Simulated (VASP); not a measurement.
# NbPd3 (I4/mmm) in VASP: further runs

NbPd3 is run at these levels: r2SCAN; tasks: single point.

Everything below comes from runs of VASP 6.6.1. Logs are shortened: lines on timing, memory, paths and dates and some standing lists are left out, and cuts for length are marked.

### Step 1. The cell of the first run

It takes space group I4/mmm (No. 139, tetragonal). Conventional cell: a = 3.870 Å, b = 3.870 Å, c = 7.960 Å, α = 90.00°, β = 90.00°, γ = 90.00°. Within 3.6 Å of Nb (site symmetry 4/mmm) lie 12 Pd at 2.74 to 2.78 Å. Within 3.6 Å of Pd (site symmetry -4m2) lie 8 Pd at 2.74 to 2.78 Å and 4 Nb at 2.78 Å. Pd (site symmetry 4/mmm) has 4 Nb at 2.74 Å and 8 Pd at 2.78 Å within 3.6 Å.

### Step 2. Single point, r2SCAN

POSCAR reads:

```
NbPd3
1.0
   -1.9350004112      1.9350004112      3.9800008457
    1.9350004112     -1.9350004112      3.9800008457
    1.9350004112      1.9350004112     -3.9800008457
Nb Pd
1 3
Direct
    0.0000000000      0.0000000000      0.0000000000
    0.7500000000      0.2500000000      0.5000000000
    0.2500000000      0.7500000000      0.5000000000
    0.5000000000      0.5000000000      0.0000000000
```

INCAR.step1 reads:

```
PREC = Accurate
ENCUT = 520
ISMEAR = 0
SIGMA = 0.05
LREAL = False
LASPH = True
NELM = 80
NBANDS = 30
GGA = PE
ALGO = Normal
EDIFF = 1E-4
LWAVE = True
LCHARG = False
```

INCAR.step2 reads:

```
PREC = Accurate
ENCUT = 520
EDIFF = 1E-6
ISMEAR = 0
SIGMA = 0.05
LREAL = False
LASPH = True
NELM = 80
ALGO = Normal
ISIF = 2
LWAVE = False
LCHARG = False
METAGGA = R2SCAN
LMIXTAU = True
NBANDS = 30
ISTART = 1
```

KPOINTS reads:

```
Automatic mesh
0
Gamma
  12 12 12
```

Potentials or basis: VASP PAW PBE potentials, release 64 (Nb_sv, Pd).

On the command line:

```sh
cat potpaw_PBE.64/Nb_sv/POTCAR potpaw_PBE.64/Pd/POTCAR > POTCAR
cp INCAR.step1 INCAR
mpirun -np 1 vasp_std > vasp.out
cp INCAR.step2 INCAR
mpirun -np 1 vasp_std > vasp.out
```

OUTCAR:

```text
PREC = Accurate
   ENCUT = 520
   EDIFF = 1E-6
   ISMEAR = 0
   LREAL = False
   LASPH = True
   NELM = 80
   ISIF = 2
   METAGGA = R2SCAN
   ISTART = 1

 ion  position               nearest neighbor table
   1  0.000  0.000  0.000-   4 2.74   4 2.74   4 2.74   4 2.74   3 2.78   2 2.78   3 2.78   2 2.78
                             2 2.78   2 2.78   3 2.78   3 2.78
   2  0.750  0.250  0.500-   3 2.74   3 2.74   3 2.74   3 2.74   4 2.78   1 2.78   4 2.78   1 2.78
                             4 2.78   4 2.78   1 2.78   1 2.78
   3  0.250  0.750  0.500-   2 2.74   2 2.74   2 2.74   2 2.74   4 2.78   1 2.78   4 2.78   1 2.78
                             1 2.78   1 2.78   4 2.78   4 2.78
   4  0.500  0.500  0.000-   1 2.74   1 2.74   1 2.74   1 2.74   3 2.78   2 2.78   3 2.78   2 2.78
                             3 2.78   3 2.78   2 2.78   2 2.78

  LATTYP: Found a body centered tetragonal cell.
 ALAT       =     3.8700008224
 C/A-ratio  =     2.0568475452

  Lattice vectors:

 A1 = (  -1.9350004112,   1.9350004112,   3.9800008457)
 A2 = (   1.9350004112,  -1.9350004112,   3.9800008457)
 A3 = (   1.9350004112,   1.9350004112,  -3.9800008457)

Analysis of symmetry for initial positions (statically):
=====================================================================
 Subroutine PRICEL returns:
 Original cell was already a primitive cell.

 Routine SETGRP: Setting up the symmetry group for a
 body centered tetragonal supercell.

 Subroutine GETGRP returns: Found 16 space group operations
 (whereof 16 operations were pure point group operations)
 out of a pool of 16 trial point group operations.

The static configuration has the point symmetry D_4h.

Analysis of symmetry for dynamics (positions and initial velocities):
=====================================================================
 Subroutine PRICEL returns:
 Original cell was already a primitive cell.

 Routine SETGRP: Setting up the symmetry group for a
 body centered tetragonal supercell.

 Subroutine GETGRP returns: Found 16 space group operations
 (whereof 16 operations were pure point group operations)
 out of a pool of 16 trial point group operations.

The dynamic configuration has the point symmetry D_4h.

 Subroutine INISYM returns: Found 16 space group operations
 (whereof 16 operations are pure point group operations),
 and found     1 'primitive' translations

----------------------------------------------------------------------------------------

                                     Primitive cell

  volume of cell :      59.6081

  direct lattice vectors                    reciprocal lattice vectors
    -1.935000411  1.935000411  3.980000846     0.000000000  0.258397878  0.125628114
     1.935000411 -1.935000411  3.980000846     0.258397878  0.000000000  0.125628114
     1.935000411  1.935000411 -3.980000846     0.258397878  0.258397878  0.000000000

  length of vectors
     4.829995850  4.829995850  4.829995850     0.287318441  0.287318441  0.365429783

  position of ions in fractional coordinates (direct lattice)
     0.000000000  0.000000000  0.000000000
     0.750000000  0.250000000  0.500000000
     0.250000000  0.750000000  0.500000000
     0.500000000  0.500000000  0.000000000

  ion indices of the primitive-cell ions
   primitive index   ion index
                 1           1
                 2           2
                 3           3
                 4           4

----------------------------------------------------------------------------------------

 KPOINTS: Automatic mesh

Automatic generation of k-mesh.
 Grid dimensions read from file:
 generate k-points for:   12   12   12

 Generating k-lattice:

  Cartesian coordinates                     Fractional coordinates (reciprocal lattice)
     0.000000000  0.021533156  0.010469010     0.083333333  0.000000000  0.000000000
     0.021533156  0.000000000  0.010469010     0.000000000  0.083333333  0.000000000
     0.021533156  0.021533156  0.000000000     0.000000000  0.000000000  0.083333333

  Length of vectors
     0.023943203  0.023943203  0.030452482

  Shift w.r.t. Gamma in fractional coordinates (k-lattice)
     0.000000000  0.000000000  0.000000000

 Subroutine IBZKPT returns following result:
 ===========================================

 Found    163 irreducible k-points:

 Following reciprocal coordinates:
            Coordinates               Weight
  0.000000  0.000000  0.000000      1.000000
  0.083333  0.000000  0.000000      8.000000
  0.166667  0.000000  0.000000      8.000000
  0.250000  0.000000  0.000000      8.000000
  0.333333 -0.000000  0.000000      8.000000
  0.416667 -0.000000  0.000000      8.000000
[... 16 lines left out ...]
  0.500000  0.166667  0.000000     16.000000
 -0.416667  0.166667 -0.000000     16.000000
 [... further k-points ...]
   k-points           NKPTS =    163   k-points in BZ     NKDIM =    163   number of bands    NBANDS=     30
   number of dos      NEDOS =    301   number of ions     NIONS =      4
   total plane-waves  NPLWV =  46656
   dimension x,y,z NGX =    36 NGY =   36 NGZ =   36
   dimension x,y,z NGXF=    72 NGYF=   72 NGZF=   72
   ions per type =               1   3
   NGX,Y,Z   is equivalent  to a cutoff of  12.39, 12.39, 12.39 a.u.
   NGXF,Y,Z  is equivalent  to a cutoff of  24.78, 24.78, 24.78 a.u.
 SYSTEM =  unknown system
   PREC   = accura    normal or accurate (medium, high low for compatibility)
   ISTART =      1    job   : 0-new  1-cont  2-samecut
   ICHARG =      0    charge: 1-file 2-atom 10-const
   ISPIN  =      1    spin polarized calculation?
   LNONCOLLINEAR =      F non collinear calculations
   LSORBIT =      F    spin-orbit coupling
   LASPH  =      T    aspherical Exc in radial PAW
   ENCUT  =  520.0 eV  38.22 Ry    6.18 a.u.   8.98  8.98  8.98*2*pi/ulx,y,z
   NELM   =     80;   NELMIN=  2; NELMDL=  0     # of ELM steps
   EDIFF  = 0.1E-05   stopping-criterion for ELM
   LREAL  =      F    real-space projection
   EDIFFG = 0.1E-04   stopping-criterion for IOM
   NSW    =      0    number of steps for IOM
   IBRION =     -1    ionic relax: 0-MD 1-quasi-New 2-CG
   NFREE  =      0    steps in history (QN), initial steepest desc. (CG)
   ISIF   =      2    stress and relaxation
   ISYM   =      2    0-nonsym 1-usesym 2-fastsym
   POTIM  = 0.5000    time-step for ionic-motion
   TEBEG  =    0.0;   TEEND  =   0.0 temperature during run
   PSTRESS=    0.0 pullay stress
   NELECT =      43.0000    total number of electrons
   NUPDOWN=      -1.0000    fix difference up-down
   EMIN   =  10.00;   EMAX   =-10.00  energy-range for DOS
   EFERMI =   0.00;   METHOD = LEGACY
   ISMEAR =     0;   SIGMA  =   0.05  broadening in eV -4-tet -1-fermi 0-gaus
   EFERMI_NEDOS =   21; number of points for ismear=-14 and -15
   IALGO  =     38    algorithm
   IMIX   =      4    mixing-type and parameters
     AMIX     =   0.40;   BMIX     =  1.00
     AMIX_MAG =   1.60;   BMIX_MAG =  1.00
  volume/ion in A,a.u.               =      14.90       100.56
  Fermi-wavevector in a.u.,A,eV,Ry     =   1.468236  2.774564 29.330313  2.155717
  Thomas-Fermi vector in A             =   2.583758
   LORBIT       =      0    0 simple, 1 ext, 2 COOP (PROOUT), +10 PAW based schemes
   METAGGA = R2SCAN    functional components
   LHFCALC =     F    Hartree Fock is set to
   AEXX    =    0.0000 exact exchange contribution
   IVDW    =     0    specifies the selected vdW correction
   LEPSILON=     F    determine dielectric tensor
   LRPA    =     F    only Hartree local field effects (RPA)
 non-spin polarized calculation
 Gauss-broadening in eV      SIGMA  =   0.05
  energy-cutoff  :      520.00
  volume of cell :       59.61
 maximum number of plane-waves:      1622
   NGX = 17   NGY = 17   NGZ = 17

 number of electron      43.0000009 magnetization

 Free energy of the ion-electron system (eV)
  ---------------------------------------------------
  ext. energy  EPLUGINS =         0.00000000
  ---------------------------------------------------
  free energy    TOTEN  =       -95.44913689 eV

  energy without entropy =      -95.44659739  energy(sigma->0) =      -95.44786714

 E-fermi :  11.5205     XC(G=0): -14.3876

 val. band max:       11.5193373480   @ k =   0.3333  -0.0000   0.0000
 cond. band min:      11.5209819204   @ k =  -0.0833  -0.4167   0.0833
 fundamental gap:      0.0016445724
 Fermi energy:        11.5204882122

 k-point     1 :       0.0000    0.0000    0.0000
  band No.  band energies     occupation
      1     -46.1533      2.00000
      2     -21.4636      2.00000
      3     -21.4636      2.00000
      4     -21.4409      2.00000
      5       3.4528      2.00000
      6       5.1208      2.00000
[... 22 lines left out ...]
     29      21.0569      0.00000
     30      21.4149      0.00000

 k-point     2 :       0.0833    0.0000    0.0000
  band No.  band energies     occupation
      1     -46.1530      2.00000
      2     -21.4674      2.00000
      3     -21.4641      2.00000
      4     -21.4412      2.00000
      5       3.5710      2.00000
      6       5.1967      2.00000
[... 22 lines left out ...]
     29      20.5431      0.00000
     30      21.7302      0.00000

 k-point     3 :       0.1667    0.0000    0.0000
  band No.  band energies     occupation
      1     -46.1523      2.00000
      2     -21.4777      2.00000
      3     -21.4653      2.00000
      4     -21.4419      2.00000
      5       3.9142      2.00000
      6       5.4169      2.00000
[... 22 lines left out ...]
     29      20.7393      0.00000
     30      22.1286      0.00000

 k-point     4 :       0.2500    0.0000    0.0000
  band No.  band energies     occupation
      1     -46.1514      2.00000
      2     -21.4918      2.00000
      3     -21.4671      2.00000
      4     -21.4428      2.00000
      5       4.4460      2.00000
      6       5.7562      2.00000
[... 616 lines left out ...]
     29      19.8795      0.00000
     30      21.3405      0.00000

 k-point    23 :       0.5000    0.1667    0.0000
  band No.  band energies     occupation
      1     -46.1492      2.00000
      2     -21.5155      2.00000
      3     -21.4786      2.00000
      4     -21.4437      2.00000
      5       5.9805      2.00000
      6       6.0108      2.00000
[... 22 lines left out ...]
     29      19.9321      0.00000
     30      21.0542      0.00000

 k-point    24 :      -0.4167    0.1667   -0.0000
  band No.  band energies     occupation
      1     -46.1495      2.00000
      2     -21.5129      2.00000
      3     -21.4782      2.00000
      4     -21.4428      2.00000
      5       5.6662      2.00000
      6       6.1789      2.00000
[... 22 lines left out ...]
     29      20.0826      0.00000
     30      20.7784      0.00000

 [... further k-points ...]
[... 5 lines left out ...]
  --------------------------------------------------------------------------------------
  -------------------------------------------------------------------------------------
  Total        2.3102429      2.3102429      2.3025477      0.0000000     -0.0000000      0.0000000
  in kB       62.0959034     62.0959034     61.8890688      0.0000000     -0.0000000      0.0000000
  external PRESSURE =      62.0269585 kB  Pullay stress =       0.0000000 kB

 VOLUME and BASIS-vectors are now :
 -----------------------------------------------------------------------------
  energy-cutoff  :      520.00
  volume of cell :       59.61
      direct lattice vectors                 reciprocal lattice vectors
    -1.935000411  1.935000411  3.980000846     0.000000000  0.258397878  0.125628114
     1.935000411 -1.935000411  3.980000846     0.258397878  0.000000000  0.125628114
     1.935000411  1.935000411 -3.980000846     0.258397878  0.258397878  0.000000000

 POSITION                                       TOTAL-FORCE (eV/Angst)
 -----------------------------------------------------------------------------------
      0.00000      0.00000      0.00000         0.000000     -0.000000      0.000000
     -0.00000      1.93500      1.99000         0.000000      0.000000      0.000000
      1.93500     -0.00000      1.99000        -0.000000      0.000000     -0.000000
      0.00000      0.00000      3.98000         0.000000     -0.000000      0.000000
 -----------------------------------------------------------------------------------
    total drift:                               -0.000000      0.000000      0.000000

  FREE ENERGIE OF THE ION-ELECTRON SYSTEM (eV)
  ---------------------------------------------------
  free  energy   TOTEN  =       -95.4491368928 eV

  energy  without entropy=      -95.4465973907  energy(sigma->0) =      -95.44786714
```

Run time: 24 min. Hardware: 1 thread of Oxide Virtual Turin-like, shared host; peak memory 0.37 GiB.

What came out:

```
Free energy : -95.4491 eV
Pressure    : 6.2 GPa
```

Caveat: the PAW data sets were made with another functional, which shifts forces and pressure a little.

### Step 3. Single point, r2SCAN

POSCAR is that of step 2.

INCAR.step1 reads:

```
SYSTEM = NbPd3
PREC = Accurate ; ENCUT = 520
ISMEAR = 0 ; SIGMA = 0.05
LREAL = .False. ; LASPH = .True.
NELM = 100 ; NBANDS = 30
GGA = PE ; ALGO = Normal
EDIFF = 1E-4 ; LWAVE = .True.
LCHARG = .False.
```

INCAR.step2 reads:

```
SYSTEM = NbPd3
PREC = Accurate ; ENCUT = 520
EDIFF = 1E-6 ; ISMEAR = 0
SIGMA = 0.05 ; LREAL = .False.
LASPH = .True. ; NELM = 100
ALGO = Normal ; ISIF = 2
LWAVE = .False. ; LCHARG = .False.
METAGGA = R2SCAN ; LMIXTAU = .True.
NBANDS = 30 ; ISTART = 1
```

KPOINTS reads:

```
Automatic mesh
0
Gamma
  12 12 12
  0 0 0
```

Potentials or basis: VASP PAW PBE potentials, release 64 (Nb_sv, Pd).

On the command line:

```sh
cat potpaw_PBE.64/Nb_sv/POTCAR potpaw_PBE.64/Pd/POTCAR > POTCAR
cp INCAR.step1 INCAR
mpirun -np 1 vasp_std > vasp.out
cp INCAR.step2 INCAR
mpirun -np 1 vasp_std > vasp.out
```

It took 30 min on 1 thread of Oxide Virtual Turin-like, shared host; peak memory 0.37 GiB.

Results (log left out):

```yaml
Free_energy: -95.4491 eV
Pressure: 6.2 GPa
```

Levels at points of the mesh, in eV from the Fermi level:
| k point | band 19 | band 20 | band 21 | band 22 | band 23 | band 24 |
| --- | --- | --- | --- | --- | --- | --- |
| (0.00, 0.00, 0.00) | -1.63 | -0.41 | 0.76 | 1.17 | 1.38 | 1.38 |
| (0.50, 0.00, 0.00) | -2.31 | -1.29 | -1.15 | -0.56 | -0.09 | 1.13 |
| (0.50, 0.50, 0.00) | -1.89 | -1.21 | 0.54 | 0.63 | 0.87 | 1.28 |
| (0.50, 0.50, 0.50) | -1.50 | -1.18 | -0.42 | 1.66 | 2.07 | 2.18 |

Caveat: the PAW data sets were made with another functional, which shifts forces and pressure a little.
